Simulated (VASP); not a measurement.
**From an unnamed-code input to VASP: KCaF3 (strained database structure)**

Unnamed-code input

```yaml
crystal:
  lattice:
    - [4.2036137895, 0.0, 0.0]
    - [0.0, 4.4160245713, 0.0]
    - [0.0, 0.0, 4.4160245713]
  atoms:
    - { symbol: K, position: [0.5, 0.5, 0.5] }
    - { symbol: Ca, position: [0.0, 0.0, 0.0] }
    - { symbol: F, position: [0.0, 0.5, 0.0] }
    - { symbol: F, position: [0.0, 0.0, 0.5] }
    - { symbol: F, position: [0.5, 0.0, 0.0] }
kpoints:
  mp_grid: { grid: [6, 6, 6] }
  band_path:
    path: [[0.0, 0.0, 0.0], [0.0, 0.5, 0.0], [0.5, 0.5, 0.0], [0.5, 0.5, 0.5]]
    npoints: 1
hamiltonian:
  xc: pbe
scf:
  occupations: { method: fermi_dirac, width: 0.02 }
  n_extra_bands: 5
output:
  forces: true
  stress: true
  eigenvalues: true
```

Task: Translate this input to VASP.

Result: 

INCAR

```
LREAL = .FALSE.
ISIF = 2
LWAVE = .FALSE.
GGA = PE
NBANDS = 28
LASPH = .TRUE.
SIGMA = 0.02
EDIFF = 1E-7
ISMEAR = -1
PREC = Accurate
IBRION = -1
ENCUT = 520
LCHARG = .FALSE.
NSW = 0
NELM = 120
```

KPOINTS

```
KPOINTS created by Atomic Simulation Environment
0
Gamma
6 6 6
0 0 0
```

KPOINTS_OPT

```
special points
4
Reciprocal
0.0000000000 0.0000000000 0.0000000000 1
0.0000000000 0.5000000000 0.0000000000 1
0.5000000000 0.5000000000 0.0000000000 1
0.5000000000 0.5000000000 0.5000000000 1
```

POSCAR

```
K  Ca F
 1.0000000000000000
     4.2036137895000003    0.0000000000000000    0.0000000000000000
     0.0000000000000000    4.4160245713000004    0.0000000000000000
     0.0000000000000000    0.0000000000000000    4.4160245713000004
 K   Ca  F
   1   1   3
Cartesian
  2.1018068947500002  2.2080122856499997  2.2080122856499997
  0.0000000000000000  0.0000000000000000  0.0000000000000000
  0.0000000000000000  2.2080122856499997  0.0000000000000000
  0.0000000000000000  0.0000000000000000  2.2080122856499997
  2.1018068947500002  0.0000000000000000  0.0000000000000000
```

VASP ran with the recommended PBE PAW datasets (40 valence electrons in the cell). Other inputs would serve too.

```tsv
	unnamed code	VASP
gap between bands v and c	6.57 eV	6.55 eV
least direct gap	6.65 eV	6.62 eV
pressure	5.6 GPa	5.9 GPa
```

Each program uses its own PAW datasets. VASP's cell holds 40 valence electrons and the unnamed code's 40. The unnamed code's stress includes a Pulay correction; VASP's doesn't.

Timing: the PBE single point behind this (5 atoms in its input) took 68 s of wall time on one MPI rank of Intel Xeon Platinum 8488C. The command was `mpirun -np 1 vasp_std`. The host was shared with other jobs, which can slow a run.
